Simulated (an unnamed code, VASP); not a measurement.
# EuTiO3: VASP beside the unnamed code, part 2 of 3

Wanted: the spread between two codes on one cell, functional and k mesh. The cell is taken from a series of VASP runs on this material, whose earlier steps may have relaxed, scaled or displaced it; both programs get it as it stands.

VASP 6.6.1 and the unnamed code.

So far: Starting point; the unnamed code: relaxation of cell and atoms, PBEsol, DFT+U.

### 3. VASP: relaxation of cell and atoms, PBEsol, DFT+U

Level of this step: PBEsol, DFT+U (Eu f 6 eV, Ti d 4 eV), spin-polarised from a ferromagnetic start; plane waves and PAW (Eu, Ti_sv, O) (VASP).

The same cell, functional, mesh and smearing now go to VASP, with its own data sets and cutoff.

Lines of VASP's logs that name or quote its potential files are left out.

INCAR

```
SYSTEM = EuTiO3
PREC = Accurate
ENCUT = 520
EDIFF = 1E-07
NELM = 150
ISMEAR = 0
SIGMA = 0.03
LREAL = .FALSE.
ALGO = Normal
GGA = PS
NBANDS = 32
ISPIN = 2
MAGMOM = 7 1 0 0 0
LDAU = .TRUE.
LDAUTYPE = 2
LDAUL = 3 2 -1
LDAUU = 6 4 0
LDAUJ = 0 0 0
LDAUPRINT = 1
LASPH = .TRUE.
LMAXMIX = 6
AMIX = 0.2
BMIX = 1E-04
AMIX_MAG = 0.8
BMIX_MAG = 1E-04
LORBIT = 11
LWAVE = .FALSE.
LCHARG = .FALSE.
KPAR = 4
IBRION = 2
NSW = 50
ISIF = 3
EDIFFG = -0.002
```

POSCAR

```
EuTiO3
1.0
    3.9050000000      0.0000000000      0.0000000000
    0.0000000000      3.9050000000      0.0000000000
    0.0000000000      0.0000000000      3.9050000000
Eu Ti O
1 1 3
Direct
    0.0000000000      0.0000000000      0.0000000000
    0.5000000000      0.5000000000      0.5000000000
    0.5000000000      0.0000000000      0.5000000000
    0.0000000000      0.5000000000      0.5000000000
    0.5000000000      0.5000000000      0.0000000000
```

KPOINTS

```
Automatic mesh
0
Gamma
6 6 6
0 0 0
```

Potentials, in the order of the species: Eu, Ti_sv and O (PBE family, release 64).

Started as:

```sh
mpirun -np 4 vasp_std
```

Numbers of over 12 decimals in the logs are rounded to 6 here.

Log:

```text
[banner, memory and clock lines left out]
running    4 mpi-ranks, on    1 nodes
 distrk:  each k-point on    1 cores,    4 groups
 distr:  one band on    1 cores,    1 groups

 POSCAR found type information on POSCAR EuTiO
 POSCAR found :  3 types and       5 ions
|                                                                             |
|               ----> ADVICE to this user running VASP <----                  |
|                                                                             |
|     You enforced a specific xc type in the INCAR file but a different       |
|     [... a line on the potential file left out ...]
|     I HOPE YOU KNOW WHAT YOU ARE DOING!                                     |
|                                                                             |

 LDA part: xc-table for (Slater+PW92), standard interpolation
 POSCAR, INCAR and KPOINTS ok, starting setup
 FFT: planning ... GRIDC
 FFT: planning ... GRID_SOFT
 FFT: planning ... GRID
 WAVECAR not read
 entering main loop
       N       E                     dE             d eps       ncg     rms          rms(c)
DAV:   1     0.470150144304E+03    0.47015E+03   -0.20960E+04  3760   0.596E+03
DAV:   2     0.268527248383E+02   -0.44330E+03   -0.38569E+03  3680   0.805E+02
DAV:   3    -0.446809657725E+02   -0.71534E+02   -0.70526E+02  4312   0.221E+02
DAV:   4    -0.511135685816E+02   -0.64326E+01   -0.64192E+01  4912   0.496E+01
DAV:   5    -0.517125539111E+02   -0.59899E+00   -0.59852E+00  4392   0.150E+01    0.382E+01
DAV:   6    -0.495288792059E+02    0.21837E+01   -0.15849E+01  4304   0.430E+01    0.203E+01
DAV:   7    -0.481660411153E+02    0.13628E+01   -0.14436E+01  4280   0.335E+01    0.149E+01
DAV:   8    -0.482511329729E+02   -0.85092E-01   -0.24977E+00  4128   0.218E+01    0.123E+01
DAV:   9    -0.482415482649E+02    0.95847E-02   -0.41939E-01  4360   0.103E+01    0.934E+00
DAV:  10    -0.482487046863E+02   -0.71564E-02   -0.79457E-02  4288   0.310E+00    0.481E+00
DAV:  11    -0.482462375115E+02    0.24672E-02   -0.54069E-02  4112   0.399E+00    0.196E+00
DAV:  12    -0.482497174241E+02   -0.34799E-02   -0.20262E-02  4512   0.967E-01    0.527E-01
DAV:  13    -0.482500703665E+02   -0.35294E-03   -0.24985E-03  4552   0.830E-01    0.519E-01
DAV:  14    -0.482502692651E+02   -0.19890E-03   -0.78023E-04  4208   0.364E-01    0.423E-01
DAV:  15    -0.482502919923E+02   -0.22727E-04   -0.72718E-04  4160   0.280E-01    0.763E-02
DAV:  16    -0.482502972565E+02   -0.52642E-05   -0.20712E-04  4408   0.230E-01    0.443E-02
DAV:  17    -0.482503037821E+02   -0.65255E-05   -0.59117E-05  4488   0.675E-02    0.218E-02
DAV:  18    -0.482503050048E+02   -0.12227E-05   -0.14318E-05  4488   0.365E-02    0.168E-02
DAV:  19    -0.482503076670E+02   -0.26622E-05   -0.51124E-06  4040   0.197E-02    0.159E-02
DAV:  20    -0.482503084020E+02   -0.73498E-06   -0.26575E-06  4064   0.159E-02    0.650E-03
DAV:  21    -0.482503089824E+02   -0.58042E-06   -0.12506E-06  3720   0.104E-02    0.278E-03
DAV:  22    -0.482503090307E+02   -0.48329E-07   -0.34373E-07  2792   0.518E-03
   1 F= -.48250309E+02 E0= -.48250309E+02  d E =-.482503E+02  mag=     7.0000
 curvature:   0.00 expect dE= 0.000E+00 dE for cont linesearch  0.000E+00
 trial: gam= 0.00000 g(F)=  0.000E+00 g(S)=  0.158E-01 ort = 0.000E+00 (trialstep = 0.100E+01)
 search vector abs. value=  0.158E-01
 bond charge predicted
       N       E                     dE             d eps       ncg     rms          rms(c)
DAV:   1    -0.485041742225E+02   -0.25387E+00   -0.40291E+00  3616   0.248E+01    0.127E+01
DAV:   2    -0.483312916766E+02    0.17288E+00   -0.55010E-01  4224   0.152E+01    0.697E+00
DAV:   3    -0.482539896238E+02    0.77302E-01   -0.24900E-01  3760   0.829E+00    0.393E+00
DAV:   4    -0.482560289521E+02   -0.20393E-02   -0.39557E-02  4672   0.227E+00    0.110E+00
DAV:   5    -0.482490130952E+02    0.70159E-02   -0.19266E-02  4432   0.155E+00    0.181E+00
DAV:   6    -0.482491885169E+02   -0.17542E-03   -0.25438E-03  4208   0.369E-01    0.137E+00
DAV:   7    -0.482494463555E+02   -0.25784E-03   -0.25397E-03  4496   0.268E-01    0.102E+00
DAV:   8    -0.482501390250E+02   -0.69267E-03   -0.89069E-03  4568   0.464E-01    0.117E-01
DAV:   9    -0.482501833805E+02   -0.44356E-04   -0.89432E-04  4392   0.200E-01    0.169E-01
DAV:  10    -0.482501888945E+02   -0.55140E-05   -0.10573E-04  4128   0.710E-02    0.106E-01
DAV:  11    -0.482501602897E+02    0.28605E-04   -0.60145E-05  4304   0.593E-02    0.115E-01
DAV:  12    -0.482501673723E+02   -0.70826E-05   -0.12447E-05  3984   0.327E-02    0.178E-02
DAV:  13    -0.482501665089E+02    0.86348E-06   -0.36894E-06  4424   0.133E-02    0.151E-02
DAV:  14    -0.482501662617E+02    0.24712E-06   -0.10241E-06  3824   0.676E-03    0.100E-02
DAV:  15    -0.482501661585E+02    0.10323E-06   -0.35831E-07  2984   0.550E-03    0.410E-03
DAV:  16    -0.482501661181E+02    0.40372E-07   -0.34122E-07  3080   0.533E-03
   2 F= -.48250166E+02 E0= -.48250166E+02  d E =0.142913E-03  mag=     7.0000
 trial-energy change:    0.000143  1 .order   -0.000012   -0.015818    0.015794
 step:   0.4930(harm=  0.5004)  dis= 0.00000  next Energy=   -48.254190 (dE=-0.388E-02)
 bond charge predicted
       N       E                     dE             d eps       ncg     rms          rms(c)
DAV:   1    -0.483253355194E+02   -0.75169E-01   -0.10641E+00  3696   0.124E+01    0.164E+01
DAV:   2    -0.482702268775E+02    0.55109E-01   -0.21447E-01  4024   0.819E+00    0.508E+00
DAV:   3    -0.482591841604E+02    0.11043E-01   -0.35183E-02  4032   0.239E+00    0.378E+00
DAV:   4    -0.482552163468E+02    0.39678E-02   -0.12695E-02  4456   0.100E+00    0.117E+00
DAV:   5    -0.482537238061E+02    0.14925E-02   -0.52936E-03  4632   0.565E-01    0.189E+00
DAV:   6    -0.482537448836E+02   -0.21078E-04   -0.13618E-03  4448   0.202E-01    0.138E+00
DAV:   7    -0.482541101560E+02   -0.36527E-03   -0.20128E-03  4416   0.204E-01    0.478E-01
DAV:   8    -0.482541812689E+02   -0.71113E-04   -0.20597E-04  4400   0.166E-01    0.187E-01
DAV:   9    -0.482541819161E+02   -0.64716E-06   -0.57212E-05  4496   0.748E-02    0.861E-02
DAV:  10    -0.482541844027E+02   -0.24867E-05   -0.24534E-05  4312   0.434E-02    0.234E-02
DAV:  11    -0.482541857502E+02   -0.13475E-05   -0.37562E-06  4368   0.269E-02    0.155E-02
DAV:  12    -0.482541867420E+02   -0.99172E-06   -0.10116E-06  3768   0.146E-02    0.143E-02
DAV:  13    -0.482541866002E+02    0.14179E-06   -0.31975E-07  3096   0.503E-03    0.362E-03
DAV:  14    -0.482541866238E+02   -0.23609E-07   -0.24291E-07  2824   0.575E-03
   3 F= -.48254187E+02 E0= -.48254187E+02  d E =-.387759E-02  mag=     7.0000
 curvature:  -0.25 expect dE=-0.372E-06 dE for cont linesearch -0.372E-06
 trial: gam= 0.00000 g(F)=  0.151E-65 g(S)=  0.149E-05 ort =-0.153E-03 (trialstep = 0.899E+00)
 search vector abs. value=  0.149E-05
 reached required accuracy - stopping structural energy minimisation
```

Hardware: 4 MPI ranks of AMD EPYC 7R43 (Zen 3), shared host.

Parts of OUTCAR (step 3):

```text
ion  position               nearest neighbor table
   1  0.000  0.000  0.000-   3 2.76   4 2.76   5 2.76   3 2.76   4 2.76   4 2.76   5 2.76   4 2.76
                             3 2.76   5 2.76   3 2.76   5 2.76
   2  0.500  0.500  0.500-   3 1.95   4 1.95   5 1.95   5 1.95   3 1.95   4 1.95
   3  0.500  0.000  0.500-   2 1.95   2 1.95   1 2.76   1 2.76   1 2.76   1 2.76
   4  0.000  0.500  0.500-   2 1.95   2 1.95   1 2.76   1 2.76   1 2.76   1 2.76
   5  0.500  0.500  0.000-   2 1.95   2 1.95   1 2.76   1 2.76   1 2.76   1 2.76

  LATTYP: Found a simple cubic cell.
 ALAT       =     3.9050000000

 Subroutine GETGRP returns: Found 48 space group operations
 (whereof 48 operations were pure point group operations)

The static configuration has the point symmetry O_h .

 Found     20 irreducible k-points:

   k-points           NKPTS =     20   k-points in BZ     NKDIM =     20   number of bands    NBANDS=     32

   dimension x,y,z NGX =    30 NGY =   30 NGZ =   30
   dimension x,y,z NGXF=    60 NGYF=   60 NGZF=   60

   ENCUT  =  520.0 eV  38.22 Ry    6.18 a.u.   7.26  7.26  7.26*2*pi/ulx,y,z

   NELECT =      47.0000    total number of electrons

 k-points in reciprocal lattice and weights: Automatic mesh
   0.00000000  0.00000000  0.00000000       0.005
   0.16666667  0.00000000  0.00000000       0.028
   0.33333333  0.00000000  0.00000000       0.028
   0.50000000  0.00000000  0.00000000       0.014
   0.16666667  0.16666667  0.00000000       0.056
   0.33333333  0.16666667  0.00000000       0.111
   0.50000000  0.16666667  0.00000000       0.056
   0.33333333  0.33333333  0.00000000       0.056
   0.50000000  0.33333333  0.00000000       0.056
[...]
0.50000000  0.50000000  0.33333333       0.028
   0.50000000  0.50000000  0.50000000       0.005

atom =   1  type =  1  l = 3

 onsite density matrix

spin component  1

  0.9801  0.0000 -0.0027 -0.0000  0.0000  0.0000  0.0000
  0.0000  0.9452  0.0000 -0.0000  0.0000  0.0000 -0.0000
 -0.0027  0.0000  0.9815  0.0000 -0.0000 -0.0000  0.0000
 -0.0000 -0.0000  0.0000  0.9780  0.0000 -0.0000 -0.0000
  0.0000  0.0000 -0.0000  0.0000  0.9815  0.0000  0.0027
  0.0000  0.0000 -0.0000 -0.0000  0.0000  0.9836  0.0000
  0.0000 -0.0000  0.0000 -0.0000  0.0027  0.0000  0.9801

spin component  2

  0.0021 -0.0000 -0.0013  0.0000 -0.0000 -0.0000 -0.0000
 -0.0000  0.0013 -0.0000  0.0000 -0.0000 -0.0000 -0.0000
 -0.0013 -0.0000  0.0028 -0.0000 -0.0000  0.0000 -0.0000
  0.0000  0.0000 -0.0000  0.0011  0.0000  0.0000 -0.0000
 -0.0000 -0.0000 -0.0000  0.0000  0.0028 -0.0000  0.0013
 -0.0000 -0.0000  0.0000  0.0000 -0.0000  0.0038 -0.0000
 -0.0000 -0.0000 -0.0000 -0.0000  0.0013 -0.0000  0.0021

 occupancies and eigenvectors

  o =  0.0011  v =  0.0000  0.0000  0.0000  0.0000  0.0000  0.0000  0.0000  0.0002  0.0000  0.0002 -1.0000  0.0002  0.0000 -0.0002      0.0000  0.0000  0.0000  0.0000  0.0000  0.0000  0.0000  0.0000  0.0000  0.0000  0.0000  0.0000  0.0000  0.0000
  o =  0.0011  v =  0.0000  0.0000  0.0000  0.0000  0.0000  0.0000  0.0000  0.7906  0.0000  0.6124  0.0003  0.0001 -0.0000 -0.0001      0.0000  0.0000  0.0000  0.0000  0.0000  0.0000  0.0000  0.0000  0.0000  0.0000  0.0000  0.0000  0.0000  0.0000
  o =  0.0011  v =  0.0000  0.0000  0.0000  0.0000  0.0000  0.0000  0.0000  0.0001  0.0000  0.0001 -0.0003 -0.6124 -0.0000  0.7906      0.0000  0.0000  0.0000  0.0000  0.0000  0.0000  0.0000  0.0000  0.0000  0.0000  0.0000  0.0000  0.0000  0.0000
  o =  0.0013  v =  0.0000  0.0000  0.0000  0.0000  0.0000  0.0000  0.0000  0.0000 -1.0000  0.0000 -0.0000 -0.0000 -0.0000  0.0000      0.0000  0.0000  0.0000  0.0000  0.0000  0.0000  0.0000  0.0000  0.0000  0.0000  0.0000  0.0000  0.0000  0.0000
  o =  0.0038  v =  0.0000  0.0000  0.0000  0.0000  0.0000  0.0000  0.0000  0.0030 -0.0000 -0.0039  0.0000  0.7906  0.0011  0.6124      0.0000  0.0000  0.0000  0.0000  0.0000  0.0000  0.0000  0.0000  0.0000  0.0000  0.0000  0.0000  0.0000  0.0000
  o =  0.0038  v =  0.0000  0.0000  0.0000  0.0000  0.0000  0.0000  0.0000 -0.6124 -0.0000  0.7906 -0.0000  0.0039 -0.0016  0.0030      0.0000  0.0000  0.0000  0.0000  0.0000  0.0000  0.0000  0.0000  0.0000  0.0000  0.0000  0.0000  0.0000  0.0000
  o =  0.0038  v =  0.0000  0.0000  0.0000  0.0000  0.0000  0.0000  0.0000  0.0010  0.0000 -0.0012 -0.0000  0.0009 -1.0000  0.0007      0.0000  0.0000  0.0000  0.0000  0.0000  0.0000  0.0000  0.0000  0.0000  0.0000  0.0000  0.0000  0.0000  0.0000
[...]
o =  0.1014  v =  0.0000  0.0000  0.0000  0.0000  0.0000  0.0000 -0.9973  0.0000  0.0736  0.0000      0.0000  0.0000  0.0000  0.0000  0.0000  0.0000  0.0000  0.0000  0.0000  0.0000
  o =  0.1014  v =  0.0000  0.0000  0.0000  0.0000  0.0000  1.0000  0.0000  0.0000  0.0000  0.0000      0.0000  0.0000  0.0000  0.0000  0.0000  0.0000  0.0000  0.0000  0.0000  0.0000
  o =  0.1147  v =  0.0000 -0.9949  0.0000  0.1013  0.0000  0.0000  0.0000  0.0000  0.0000  0.0000      0.0000  0.0000  0.0000  0.0000  0.0000  0.0000  0.0000  0.0000  0.0000  0.0000
  o =  0.1147  v =  0.0000  0.1013  0.0000  0.9949 -0.0000  0.0000  0.0000  0.0000  0.0000  0.0000      0.0000  0.0000  0.0000  0.0000  0.0000  0.0000  0.0000  0.0000  0.0000  0.0000
  o =  0.1147  v =  1.0000  0.0000  0.0000  0.0000  0.0000  0.0000  0.0000  0.0000  0.0000  0.0000      0.0000  0.0000  0.0000  0.0000  0.0000  0.0000  0.0000  0.0000  0.0000  0.0000
  o =  0.2498  v =  0.0000  0.0000  0.0000  0.0000  0.0000  0.0000 -0.0000  0.0202  0.0000 -0.9998      0.0000  0.0000  0.0000  0.0000  0.0000  0.0000  0.0000  0.0000  0.0000  0.0000
  o =  0.2498  v =  0.0000  0.0000  0.0000  0.0000  0.0000  0.0000  0.0000  0.9998  0.0000  0.0202      0.0000  0.0000  0.0000  0.0000  0.0000  0.0000  0.0000  0.0000  0.0000  0.0000
  o =  0.2517  v =  0.0000 -0.0000  0.0315 -0.0000 -0.9995  0.0000  0.0000  0.0000  0.0000  0.0000      0.0000  0.0000  0.0000  0.0000  0.0000  0.0000  0.0000  0.0000  0.0000  0.0000
  o =  0.2517  v =  0.0000  0.0000  0.9995 -0.0000  0.0315  0.0000  0.0000  0.0000  0.0000  0.0000      0.0000  0.0000  0.0000  0.0000  0.0000  0.0000  0.0000  0.0000  0.0000  0.0000

 average (electrostatic) potential at core
       1 -34.2421       2 -77.4786       3 -69.6557       4 -69.6557       5 -69.6557

 E-fermi :   5.7333

 spin component 1
 k-point     1 :       0.0000    0.0000    0.0000
  band No.  band energies     occupation
    ...
     23       5.4621      1.00000
     24       5.5370      1.00000
     25       5.5872      1.00000
     26       5.5872      1.00000
     27       5.5872      1.00000
     28       6.0906      0.00000
     29       6.0906      0.00000
     30       6.0906      0.00000
     31       8.1639      0.00000
     32       8.1639      0.00000

 k-point     2 :       0.1667    0.0000    0.0000
  band No.  band energies     occupation
    ...
     23       5.4393      1.00000
     24       5.4652      1.00000
     25       5.4778      1.00000
     26       5.4995      1.00000
     27       5.4995      1.00000
     28       6.2264      0.00000
     29       6.6888      0.00000
     30       6.6888      0.00000
     31       8.2131      0.00000
     32       8.7618      0.00000

 k-point     3 :       0.3333    0.0000    0.0000
  band No.  band energies     occupation
    ...
     23       5.3697      1.00000
     24       5.3719      1.00000
     25       5.3719      1.00000
     26       5.4754      1.00000
     27       5.4754      1.00000
     28       6.4595      0.00000
     29       7.6375      0.00000
     30       7.6375      0.00000
     31       8.2281      0.00000
     32       9.7812      0.00000

 k-point     4 :       0.5000    0.0000    0.0000
  band No.  band energies     occupation
    ...
     23       5.3336      1.00000
     24       5.3443      1.00000
     25       5.3443      1.00000
     26       5.4714      1.00000
     27       5.4714      1.00000
     28       6.5703      0.00000
     29       8.0774      0.00000
     30       8.0774      0.00000
     31       8.2321      0.00000
     32      10.2958      0.00000

 k-point     5 :       0.1667    0.1667    0.0000
  band No.  band energies     occupation
    ...
     23       5.4018      1.00000
     24       5.4307      1.00000
     25       5.4388      1.00000
     26       5.4841      1.00000
     27       5.5395      1.00000
     28       6.6904      0.00000
     29       6.8036      0.00000
     30       6.9302      0.00000
     31       8.5487      0.00000
     32       9.2598      0.00000

 k-point     6 :       0.3333    0.1667    0.0000
  band No.  band energies     occupation
    ...
     23       5.3658      1.00000
     24       5.3694      1.00000
     25       5.4360      1.00000
     26       5.4673      1.00000
     27       5.4780      1.00000
     28       6.8725      0.00000
     29       7.6491      0.00000
     30       7.6522      0.00000
     31       8.6624      0.00000
     32      10.2013      0.00000

  Total       -0.0071664     -0.0071664     -0.0071664      0.0000000      0.0000000      0.0000000
  in kB       -0.1907980     -0.1907980     -0.1907980      0.0000000      0.0000000      0.0000000
  external PRESSURE =      -0.1907980 kB  Pullay stress =       0.0000000 kB

  energy-cutoff  :      520.00
  volume of cell :       60.18
      direct lattice vectors                 reciprocal lattice vectors
     3.918732171  0.000000000  0.000000000     0.255184574 -0.000000000  0.000000000
     0.000000000  3.918732171  0.000000000    -0.000000000  0.255184574 -0.000000000
    -0.000000000  0.000000000  3.918732171    -0.000000000 -0.000000000  0.255184574

 POSITION                                       TOTAL-FORCE (eV/Angst)
 -----------------------------------------------------------------------------------
      0.00000      0.00000      0.00000         0.000000     -0.000000      0.000000
      1.95937      1.95937      1.95937        -0.000000      0.000000      0.000000
      1.95937      0.00000      1.95937        -0.000000      0.000000      0.000000
     -0.00000      1.95937      1.95937        -0.000000      0.000000      0.000000
      1.95937      1.95937      0.00000         0.000000     -0.000000      0.000000
 -----------------------------------------------------------------------------------
    total drift:                                0.000000      0.000000     -0.000000

  FREE ENERGIE OF THE ION-ELECTRON SYSTEM (eV)
  ---------------------------------------------------
  free  energy   TOTEN  =       -48.2541866238 eV

  energy  without entropy=      -48.2541866238  energy(sigma->0) =      -48.25418662

 reached required accuracy - stopping structural energy minimisation

 total charge
# of ion       s       p       d       f       tot
--------------------------------------------------
    1        2.014   5.760   0.229   6.838  14.842
    2        2.239   6.332   1.622   0.000  10.193
    3        1.558   3.481   0.000   0.000   5.039
    4        1.558   3.481   0.000   0.000   5.039
    5        1.558   3.481   0.000   0.000   5.039
--------------------------------------------------
tot          8.928  22.535   1.852   6.838  40.153

 magnetization (x)
# of ion       s       p       d       f       tot
--------------------------------------------------
    1       -0.015  -0.108   0.033   6.807   6.717
    2        0.000   0.001   0.043   0.000   0.045
    3       -0.001  -0.020   0.000   0.000  -0.020
    4       -0.001  -0.020   0.000   0.000  -0.020
    5       -0.001  -0.020   0.000   0.000  -0.020
--------------------------------------------------
tot         -0.016  -0.167   0.077   6.807   6.701

[... 6 further parts left out ...]
```

CONTCAR:

```
EuTiO3
   1.00000000000000
     3.9187321714595735    0.0000000000000000    0.0000000000000000
     0.0000000000000000    3.9187321714595735    0.0000000000000000
    -0.0000000000000000    0.0000000000000000    3.9187321714595735
  Eu              Ti              O
     1     1     3
Direct
     0.0000000000000000    0.0000000000000000    0.0000000000000000
     0.5000000000000000    0.5000000000000000    0.5000000000000000
     0.5000000000000000    0.0000000000000000    0.5000000000000000
     0.0000000000000000    0.5000000000000000    0.5000000000000000
     0.5000000000000000    0.5000000000000000    0.0000000000000000
```

### 4. Side by side

Known differences besides the potentials themselves: U acts on the PAW sphere in VASP and on atomic orbitals in the unnamed code, so only states and trends compare; both relaxations stop at a tolerance, which leaves soft axes loose, and VASP keeps its plane-wave basis; the cutoff is 420 eV in the unnamed code and 520 eV in VASP; the unnamed code makes its cores anew for this functional, VASP keeps those of its PBE data sets; the unnamed code adds a Pulay correction to the stress that steers its cell, VASP none; site moments are counted in spheres of each program's own size. Total energies have different zeros and are not compared.

The two programs side by side:

```tsv
quantity	unnamed code	VASP	difference
volume (Å³)	59.35	60.18	-1.38 %
edge a after relaxation, in the typed setting (Å)	3.901	3.919	-0.46 %
total moment (μB)	7.00	7.00	0.00
moment on Eu1 (μB)	6.82	6.72	+0.10
```

The walks stopped with 0.00 GPa left in the unnamed code and -0.02 GPa in VASP; each walk ends within a tolerance, so the volume difference is uncertain by about these residues over the bulk modulus, most in soft cells.

(Continued in part 3 of 3.)

[Lines on the potential files, build, host, timing and source positions are cut from VASP's logs without a mark.]

[Logs are printed without paths, hosts, clocks, repeated set-up lines and the standing remarks that a program may print on its own settings, such as how far it seeks lower states.]

[Hosts, paths, dates, database ids (printed as entryN), source tags and the programs' standing remarks are cut or masked in the printed files.]
